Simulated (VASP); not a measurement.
VASP 6.6.1 run: CaHCl

INCAR

```
IBRION = -1
NBANDS = 27
LASPH = .TRUE.
ENCUT = 520
ISIF = 2
AMIX = 0.1
LWAVE = .FALSE.
LREAL = .FALSE.
EDIFF = 1E-7
NSW = 0
IMIX = 1
GGA = PE
NELM = 86
LCHARG = .FALSE.
PREC = Accurate
ISMEAR = -1
SIGMA = 0.02
```

KPOINTS

```
KPOINTS created by Atomic Simulation Environment
0
Gamma
6 6 4
0 0 0
```

POSCAR

```
Ca H  Cl
 1.0000000000000000
     3.7989685084999998    0.0000000000000000    0.0000000000000000
     0.0000000000000000    3.7989685084999998    0.0000000000000000
     0.0000000000000000    0.0000000000000000    6.5367044275000001
 Ca  H   Cl
   2   2   2
Cartesian
  0.0000000000000000  1.8994842542499999  1.2789377519862100
  1.8994842542499999  0.0000000000000000  5.2577666755137891
 -0.0000000000000000  0.0000000000000000  0.0000000000000000
  1.8994842542499999  1.8994842542499999  0.0000000000000000
  0.0000000000000000  1.8994842542499999  4.2440094903190628
  1.8994842542499999 -0.0000000000000000  2.2926949371809364
```

The recommended PBE PAW datasets give the neutral cell 36 valence electrons.

Command

```
mpirun -np 1 vasp_std
```

How does this run end, and what does it give?

It converged. Results: gap between bands v and c on the k mesh 3.86 eV; least direct gap on the k mesh 3.87 eV; pressure 3.8 GPa; largest force 0.06 eV/Å. Band v is the last that the valence electrons fill when counted band by band, and c is the next.

OSZICAR

```
N       E                     dE             d eps       ncg     rms          rms(c)
DAV:   1     0.312717911701E+03    0.31272E+03   -0.17131E+04  1620   0.125E+03
DAV:   2    -0.544437426651E+00   -0.31326E+03   -0.30484E+03  1933   0.348E+02
DAV:   3    -0.231944620031E+02   -0.22650E+02   -0.22544E+02  2353   0.832E+01
DAV:   4    -0.243056712666E+02   -0.11112E+01   -0.11084E+01  2711   0.160E+01
DAV:   5    -0.243379895214E+02   -0.32318E-01   -0.32317E-01  2335   0.179E+00    0.790E+00
DAV:   6    -0.240670071344E+02    0.27098E+00   -0.58004E-02  2173   0.141E+00    0.706E+00
DAV:   7    -0.238573230723E+02    0.20968E+00   -0.62834E-02  1970   0.134E+00    0.628E+00
DAV:   8    -0.236976495684E+02    0.15967E+00   -0.41528E-02  2037   0.111E+00    0.558E+00
DAV:   9    -0.235760556745E+02    0.12159E+00   -0.30731E-02  1959   0.943E-01    0.497E+00
DAV:  10    -0.234836545907E+02    0.92401E-01   -0.23386E-02  2005   0.806E-01    0.442E+00
...
DAV:  73    -0.232046329404E+02   -0.36492E-06   -0.35581E-08   871   0.120E-03    0.876E-03
DAV:  74    -0.232046332468E+02   -0.30642E-06   -0.30222E-08   863   0.110E-03    0.798E-03
DAV:  75    -0.232046335040E+02   -0.25718E-06   -0.25547E-08   904   0.100E-03    0.727E-03
DAV:  76    -0.232046337195E+02   -0.21547E-06   -0.21271E-08   863   0.918E-04    0.662E-03
DAV:  77    -0.232046338996E+02   -0.18011E-06   -0.17952E-08   849   0.842E-04    0.603E-03
DAV:  78    -0.232046340500E+02   -0.15037E-06   -0.15184E-08   846   0.772E-04    0.550E-03
DAV:  79    -0.232046341752E+02   -0.12528E-06   -0.12807E-08   855   0.708E-04    0.501E-03
DAV:  80    -0.232046342794E+02   -0.10414E-06   -0.10835E-08   862   0.650E-04    0.457E-03
DAV:  81    -0.232046343659E+02   -0.86477E-07   -0.91263E-09   846   0.597E-04
   1 F= -.23204634E+02 E0= -.23204634E+02  d E =-.168121E-13
```

On sound settings PBE gives a gap of 3.86 eV on its mesh and a pressure of 3.8 GPa for the intended cell.

The VASP run behind this (6 atoms in its input) took 4.5 min of wall time on one MPI rank of Intel Xeon Platinum 8488C. The host was shared with other jobs, which can slow a run.
